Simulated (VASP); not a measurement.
# NbRu (Pm-3m) in VASP: a series of runs

Runs on NbRu. Level: PBEsol. Tasks: single point.

Program: VASP 6.6.1. These are calculated values, not measurements. Logs are shortened: lines on timing, memory, paths and dates and some standing lists are left out, and cuts for length are marked.

## 1. The cell of the first run

Symmetry: Pm-3m, No. 221, cubic system. The conventional cell has a = 3.142 Å, b = 3.142 Å, c = 3.142 Å, α = 90.00°, β = 90.00°, γ = 90.00°. Nb (site symmetry m-3m) has 8 Ru at 2.72 Å and 6 Nb at 3.14 Å within 3.6 Å. Ru (site symmetry m-3m) has 8 Nb at 2.72 Å and 6 Ru at 3.14 Å within 3.6 Å.

## 2. Single point, PBEsol

File INCAR:

```
ALGO     = Normal         # electronic algorithm
EDIFF    = 1E-6           # SCF threshold, eV
ENCUT    = 500            # plane-wave cutoff, eV
GGA      = PS             # functional
GGA_COMPAT= False        
ISIF     = 2              # what is computed and relaxed
ISMEAR   = 0              # smearing method
LASPH    = True           # aspherical terms in the spheres
LCHARG   = True           # write CHGCAR
LELF     = True           # ELF
LREAL    = False          # projectors in reciprocal space
LVHAR    = True         
LWAVE    = False          # write WAVECAR
NBANDS   = 20             # bands
NELM     = 120            # most SCF steps
PREC     = Accurate       # precision mode
SIGMA    = 0.1            # smearing width, eV
```

File KPOINTS:

```
k-points
0
Gamma
  6 6 6
```

File POSCAR:

```
NbRu
1.0
    3.1422975654      0.0000000000      0.0000000000
    0.0000000000      3.1422975654      0.0000000000
    0.0000000000      0.0000000000      3.1422975654
Nb Ru
1 1
Direct
    0.0000000000      0.0000000000      0.0000000000
    0.5000000000      0.5000000000      0.5000000000
```

Potentials or basis: VASP PAW PBE potentials, release 64 (Nb_sv, Ru_pv).

Command:

```
cat potpaw_PBE.64/Nb_sv/POTCAR potpaw_PBE.64/Ru_pv/POTCAR > POTCAR
mpirun -np 1 vasp_std > vasp.out
```

OUTCAR:

```text
EDIFF = 1E-6
   ENCUT = 500
   GGA = PS
   ISIF = 2
   ISMEAR = 0
   LASPH = True
   LREAL = False
   NELM = 120
   PREC = Accurate

 ion  position               nearest neighbor table
   1  0.000  0.000  0.000-   2 2.72   2 2.72   2 2.72   2 2.72   2 2.72   2 2.72   2 2.72   2 2.72

   2  0.500  0.500  0.500-   1 2.72   1 2.72   1 2.72   1 2.72   1 2.72   1 2.72   1 2.72   1 2.72

  LATTYP: Found a simple cubic cell.
 ALAT       =     3.1422975654

  Lattice vectors:

 A1 = (   3.1422975654,   0.0000000000,   0.0000000000)
 A2 = (   0.0000000000,   3.1422975654,   0.0000000000)
 A3 = (   0.0000000000,   0.0000000000,   3.1422975654)

Analysis of symmetry for initial positions (statically):
=====================================================================
 Subroutine PRICEL returns:
 Original cell was already a primitive cell.

 Routine SETGRP: Setting up the symmetry group for a
 simple cubic supercell.

 Subroutine GETGRP returns: Found 48 space group operations
 (whereof 48 operations were pure point group operations)
 out of a pool of 48 trial point group operations.

The static configuration has the point symmetry O_h .

Analysis of symmetry for dynamics (positions and initial velocities):
=====================================================================
 Subroutine PRICEL returns:
 Original cell was already a primitive cell.

 Routine SETGRP: Setting up the symmetry group for a
 simple cubic supercell.

 Subroutine GETGRP returns: Found 48 space group operations
 (whereof 48 operations were pure point group operations)
 out of a pool of 48 trial point group operations.

The dynamic configuration has the point symmetry O_h .

 Subroutine INISYM returns: Found 48 space group operations
 (whereof 48 operations are pure point group operations),
 and found     1 'primitive' translations

----------------------------------------------------------------------------------------

                                     Primitive cell

  volume of cell :      31.0272

  direct lattice vectors                    reciprocal lattice vectors
     3.142297565  0.000000000  0.000000000     0.318238480  0.000000000  0.000000000
     0.000000000  3.142297565  0.000000000     0.000000000  0.318238480  0.000000000
     0.000000000  0.000000000  3.142297565     0.000000000  0.000000000  0.318238480

  length of vectors
     3.142297565  3.142297565  3.142297565     0.318238480  0.318238480  0.318238480

  position of ions in fractional coordinates (direct lattice)
     0.000000000  0.000000000  0.000000000
     0.500000000  0.500000000  0.500000000

  ion indices of the primitive-cell ions
   primitive index   ion index
                 1           1
                 2           2

----------------------------------------------------------------------------------------

 KPOINTS: k-points

Automatic generation of k-mesh.
 Grid dimensions read from file:
 generate k-points for:    6    6    6

 Generating k-lattice:

  Cartesian coordinates                     Fractional coordinates (reciprocal lattice)
     0.053039747  0.000000000  0.000000000     0.166666667  0.000000000  0.000000000
     0.000000000  0.053039747  0.000000000     0.000000000  0.166666667  0.000000000
     0.000000000  0.000000000  0.053039747     0.000000000  0.000000000  0.166666667

  Length of vectors
     0.053039747  0.053039747  0.053039747

  Shift w.r.t. Gamma in fractional coordinates (k-lattice)
     0.000000000  0.000000000  0.000000000

 Subroutine IBZKPT returns following result:
 ===========================================

 Found     20 irreducible k-points:

 Following reciprocal coordinates:
            Coordinates               Weight
  0.000000  0.000000  0.000000      1.000000
  0.166667  0.000000  0.000000      6.000000
  0.333333  0.000000  0.000000      6.000000
  0.500000  0.000000  0.000000      3.000000
  0.166667  0.166667  0.000000     12.000000
  0.333333  0.166667  0.000000     24.000000
[... 12 lines left out ...]
  0.500000  0.500000  0.333333      6.000000
  0.500000  0.500000  0.500000      1.000000
   k-points           NKPTS =     20   k-points in BZ     NKDIM =     20   number of bands    NBANDS=     20
   number of dos      NEDOS =    301   number of ions     NIONS =      2
   total plane-waves  NPLWV =  13824
   dimension x,y,z NGX =    24 NGY =   24 NGZ =   24
   dimension x,y,z NGXF=    48 NGYF=   48 NGZF=   48
   ions per type =               1   1
   NGX,Y,Z   is equivalent  to a cutoff of  12.70, 12.70, 12.70 a.u.
   NGXF,Y,Z  is equivalent  to a cutoff of  25.39, 25.39, 25.39 a.u.
 SYSTEM =  unknown system
   PREC   = accura    normal or accurate (medium, high low for compatibility)
   ISTART =      0    job   : 0-new  1-cont  2-samecut
   ICHARG =      2    charge: 1-file 2-atom 10-const
   ISPIN  =      1    spin polarized calculation?
   LNONCOLLINEAR =      F non collinear calculations
   LSORBIT =      F    spin-orbit coupling
   LASPH  =      T    aspherical Exc in radial PAW
   ENCUT  =  500.0 eV  36.75 Ry    6.06 a.u.   5.73  5.73  5.73*2*pi/ulx,y,z
   NELM   =    120;   NELMIN=  2; NELMDL= -5     # of ELM steps
   EDIFF  = 0.1E-05   stopping-criterion for ELM
   LREAL  =      F    real-space projection
[... 7 lines left out ...]
   TEBEG  =    0.0;   TEEND  =   0.0 temperature during run
   PSTRESS=    0.0 pullay stress
   NELECT =      27.0000    total number of electrons
   NUPDOWN=      -1.0000    fix difference up-down
   EMIN   =  10.00;   EMAX   =-10.00  energy-range for DOS
   EFERMI =   0.00;   METHOD = LEGACY
   ISMEAR =     0;   SIGMA  =   0.10  broadening in eV -4-tet -1-fermi 0-gaus
   EFERMI_NEDOS =   21; number of points for ismear=-14 and -15
   IALGO  =     38    algorithm
   IMIX   =      4    mixing-type and parameters
     AMIX     =   0.40;   BMIX     =  1.00
     AMIX_MAG =   1.60;   BMIX_MAG =  1.00
  volume/ion in A,a.u.               =      15.51       104.69
  Fermi-wavevector in a.u.,A,eV,Ry     =   1.562963  2.953572 33.237050  2.442854
  Thomas-Fermi vector in A             =   2.665804
   LORBIT       =      0    0 simple, 1 ext, 2 COOP (PROOUT), +10 PAW based schemes
   GGA     = PS    functional components
   LHFCALC =     F    Hartree Fock is set to
   AEXX    =    0.0000 exact exchange contribution
   IVDW    =     0    specifies the selected vdW correction
   LEPSILON=     F    determine dielectric tensor
   LRPA    =     F    only Hartree local field effects (RPA)
 non-spin polarized calculation
 Gauss-broadening in eV      SIGMA  =   0.10
  energy-cutoff  :      500.00
  volume of cell :       31.03
 maximum number of plane-waves:       840
 NGX is ok and might be reduce to    24
   NGX = 11   NGY = 11   NGZ = 11

 number of electron      26.9999994 magnetization

 Free energy of the ion-electron system (eV)
  ---------------------------------------------------
  ext. energy  EPLUGINS =         0.00000000
  ---------------------------------------------------
  free energy    TOTEN  =       -21.41458634 eV

  energy without entropy =      -21.39767202  energy(sigma->0) =      -21.40612918

 E-fermi :  12.8108     XC(G=0): -13.4589

 val. band max:       12.7712174065   @ k =   0.5000   0.3333   0.0000
 cond. band min:      12.8515330617   @ k =   0.3333   0.3333   0.0000
 fundamental gap:      0.0803156552
 Fermi energy:        12.8107599923

 k-point     1 :       0.0000    0.0000    0.0000
  band No.  band energies     occupation
      1     -42.6513      2.00000
      2     -30.2730      2.00000
      3     -30.2730      2.00000
      4     -30.2730      2.00000
      5     -18.5269      2.00000
      6     -18.5269      2.00000
[... 12 lines left out ...]
     19      21.3708      0.00000
     20      21.3708      0.00000

 k-point     2 :       0.1667    0.0000    0.0000
  band No.  band energies     occupation
      1     -42.6439      2.00000
      2     -30.2975      2.00000
      3     -30.2686      2.00000
      4     -30.2686      2.00000
      5     -18.6431      2.00000
      6     -18.5257      2.00000
[... 12 lines left out ...]
     19      19.8489      0.00000
     20      23.1070      0.00000

 k-point     3 :       0.3333    0.0000    0.0000
  band No.  band energies     occupation
      1     -42.6290      2.00000
      2     -30.3461      2.00000
      3     -30.2598      2.00000
      4     -30.2598      2.00000
      5     -18.8696      2.00000
      6     -18.5233      2.00000
[... 12 lines left out ...]
     19      17.6503      0.00000
     20      23.1027      0.00000

 k-point     4 :       0.5000    0.0000    0.0000
  band No.  band energies     occupation
      1     -42.6215      2.00000
      2     -30.3702      2.00000
      3     -30.2554      2.00000
      4     -30.2554      2.00000
      5     -18.9800      2.00000
      6     -18.5222      2.00000
[... 12 lines left out ...]
     19      17.1536      0.00000
     20      23.1023      0.00000

 k-point     5 :       0.1667    0.1667    0.0000
  band No.  band energies     occupation
      1     -42.6358      2.00000
      2     -30.3021      2.00000
      3     -30.2887      2.00000
      4     -30.2646      2.00000
      5     -18.6542      2.00000
      6     -18.6158      2.00000
[... 12 lines left out ...]
     19      20.7531      0.00000
     20      22.3224      0.00000

 k-point     6 :       0.3333    0.1667    0.0000
  band No.  band energies     occupation
      1     -42.6195      2.00000
      2     -30.3494      2.00000
      3     -30.2905      2.00000
      4     -30.2565      2.00000
      5     -18.8496      2.00000
      6     -18.6173      2.00000
[... 12 lines left out ...]
     19      18.4166      0.00000
     20      23.1247      0.00000

 k-point     7 :       0.5000    0.1667    0.0000
  band No.  band energies     occupation
      1     -42.6114      2.00000
      2     -30.3750      2.00000
      3     -30.2893      2.00000
      4     -30.2525      2.00000
      5     -18.9520      2.00000
      6     -18.6109      2.00000
[... 12 lines left out ...]
     19      17.1738      0.00000
     20      23.1018      0.00000
[... 185 lines left out ...]
 k-point    16 :       0.5000    0.5000    0.1667
  band No.  band energies     occupation
      1     -42.5721      2.00000
      2     -30.3830      2.00000
      3     -30.3830      2.00000
      4     -30.2737      2.00000
      5     -18.8738      2.00000
      6     -18.8738      2.00000
[... 12 lines left out ...]
     19      18.4847      0.00000
     20      22.9539      0.00000

 k-point    17 :       0.3333    0.3333    0.3333
  band No.  band energies     occupation
      1     -42.5728      2.00000
      2     -30.3438      2.00000
      3     -30.3420      2.00000
      4     -30.3420      2.00000
      5     -18.7962      2.00000
      6     -18.7962      2.00000
[... 12 lines left out ...]
     19      22.1507      0.00000
     20      22.7883      0.00000

 k-point    18 :       0.5000    0.3333    0.3333
  band No.  band energies     occupation
      1     -42.5635      2.00000
      2     -30.3732      2.00000
      3     -30.3420      2.00000
      4     -30.3359      2.00000
      5     -18.8872      2.00000
      6     -18.7994      2.00000
[... 12 lines left out ...]
     19      20.2101      0.00000
     20      22.0488      0.00000

 k-point    19 :       0.5000    0.5000    0.3333
  band No.  band energies     occupation
      1     -42.5543      2.00000
      2     -30.3694      2.00000
      3     -30.3694      2.00000
      4     -30.3331      2.00000
      5     -18.8843      2.00000
      6     -18.8843      2.00000
[... 12 lines left out ...]
     19      21.0934      0.00000
     20      21.0934      0.00000

 k-point    20 :       0.5000    0.5000    0.5000
  band No.  band energies     occupation
      1     -42.5453      2.00000
      2     -30.3625      2.00000
      3     -30.3625      2.00000
      4     -30.3625      2.00000
      5     -18.8896      2.00000
      6     -18.8896      2.00000
[... 12 lines left out ...]
     19      22.9107      0.00000
     20      22.9107      0.00000

------------------------ aborting loop because EDIFF is reached ----------------------------------------

  FORCE on cell =-STRESS in cart. coord.  units (eV):
  Direction    XX          YY          ZZ          XY          YZ          ZX
  --------------------------------------------------------------------------------------
  -------------------------------------------------------------------------------------
  Total       -0.0671984     -0.0671984     -0.0671984     -0.0000000      0.0000000      0.0000000
  in kB       -3.4699872     -3.4699872     -3.4699872     -0.0000000      0.0000000      0.0000000
  external PRESSURE =      -3.4699872 kB  Pullay stress =       0.0000000 kB

 VOLUME and BASIS-vectors are now :
 -----------------------------------------------------------------------------
  energy-cutoff  :      500.00
  volume of cell :       31.03
      direct lattice vectors                 reciprocal lattice vectors
     3.142297565  0.000000000  0.000000000     0.318238480  0.000000000  0.000000000
     0.000000000  3.142297565  0.000000000     0.000000000  0.318238480  0.000000000
     0.000000000  0.000000000  3.142297565     0.000000000  0.000000000  0.318238480

 POSITION                                       TOTAL-FORCE (eV/Angst)
 -----------------------------------------------------------------------------------
      0.00000      0.00000      0.00000         0.000000      0.000000      0.000000
      1.57115      1.57115      1.57115         0.000000      0.000000      0.000000
 -----------------------------------------------------------------------------------
    total drift:                                0.000000      0.000000     -0.000000

  FREE ENERGIE OF THE ION-ELECTRON SYSTEM (eV)
  ---------------------------------------------------
  free  energy   TOTEN  =       -21.4145863357 eV

  energy  without entropy=      -21.3976720191  energy(sigma->0) =      -21.40612918
```

Wall time 20 s (1 thread of Intel Xeon 8259CL, shared host); peak memory 0.14 GiB.

What came out:

- Free energy: -21.4146 eV
- Pressure: -0.3 GPa
- Band gap on the k mesh: zero (an odd number of electrons rules out a gap without spin polarisation)

Levels at points of the mesh, in eV from the Fermi level:
| k point | band 10 | band 11 | band 12 | band 13 | band 14 | band 15 | band 16 | band 17 |
| --- | --- | --- | --- | --- | --- | --- | --- | --- |
| (0.00, 0.00, 0.00) | -5.94 | -2.36 | -2.36 | -2.36 | 0.87 | 0.87 | 3.58 | 3.58 |
| (0.50, 0.00, 0.00) | -3.93 | -2.46 | -2.26 | -2.26 | -1.32 | -0.26 | -0.26 | 1.09 |
| (0.50, 0.50, 0.00) | -4.09 | -4.09 | -0.25 | 0.12 | 1.14 | 1.14 | 1.41 | 3.38 |
| (0.50, 0.50, 0.50) | -3.52 | -2.97 | -2.97 | -2.97 | -0.16 | -0.16 | 3.54 | 3.54 |

Caveat: the PAW data sets were made with another functional, which shifts forces and pressure a little.

## 3. Single point, PBEsol

This run uses another cell than the first one, of 16.14 Å³/atom.

File INCAR:

```
PREC = Accurate
ENCUT = 500
EDIFF = 1E-6
ISMEAR = 0
SIGMA = 0.1
LREAL = False
LASPH = True
NELM = 120
ALGO = Normal
ISIF = 2
LWAVE = False
LCHARG = False
GGA = PS
NBANDS = 20
GGA_COMPAT = False
```

File KPOINTS:

```
Automatic mesh
0
Gamma
  6 6 6
```

File POSCAR:

```
NbRu
1.0
    3.1840000000      0.0000000000      0.0000000000
    0.0000000000      3.1840000000      0.0000000000
    0.0000000000      0.0000000000      3.1840000000
Nb Ru
1 1
Direct
    0.0000000000      0.0000000000      0.0000000000
    0.5000000000      0.5000000000      0.5000000000
```

Potentials or basis: VASP PAW PBE potentials, release 64 (Nb_sv, Ru_pv).

Command:

```
cat potpaw_PBE.64/Nb_sv/POTCAR potpaw_PBE.64/Ru_pv/POTCAR > POTCAR
mpirun -np 1 vasp_std > vasp.out
```

Wall time 19 s (1 thread of Intel Xeon 8259CL, shared host); peak memory 0.14 GiB.

It converged, with:

- Free energy: -21.3757 eV
- Pressure: -9.6 GPa
- Band gap on the k mesh: zero (an odd number of electrons rules out a gap without spin polarisation)

Levels at points of the mesh, in eV from the Fermi level:
```csv
k point,band 10,band 11,band 12,band 13,band 14,band 15,band 16,band 17
"(0.00, 0.00, 0.00)",-5.61,-2.23,-2.23,-2.23,0.85,0.85,3.40,3.40
"(0.50, 0.00, 0.00)",-3.68,-2.28,-2.15,-2.15,-1.24,-0.22,-0.22,1.00
"(0.50, 0.50, 0.00)",-3.87,-3.87,-0.24,0.10,1.05,1.05,1.35,3.22
"(0.50, 0.50, 0.50)",-3.39,-2.83,-2.83,-2.83,-0.16,-0.16,3.36,3.36
```

Caveat: the cell stands under tension; the PAW data sets were made with another functional, which shifts forces and pressure a little.

The gap in the log of VASP goes by the Fermi energy; the results here count the filled bands.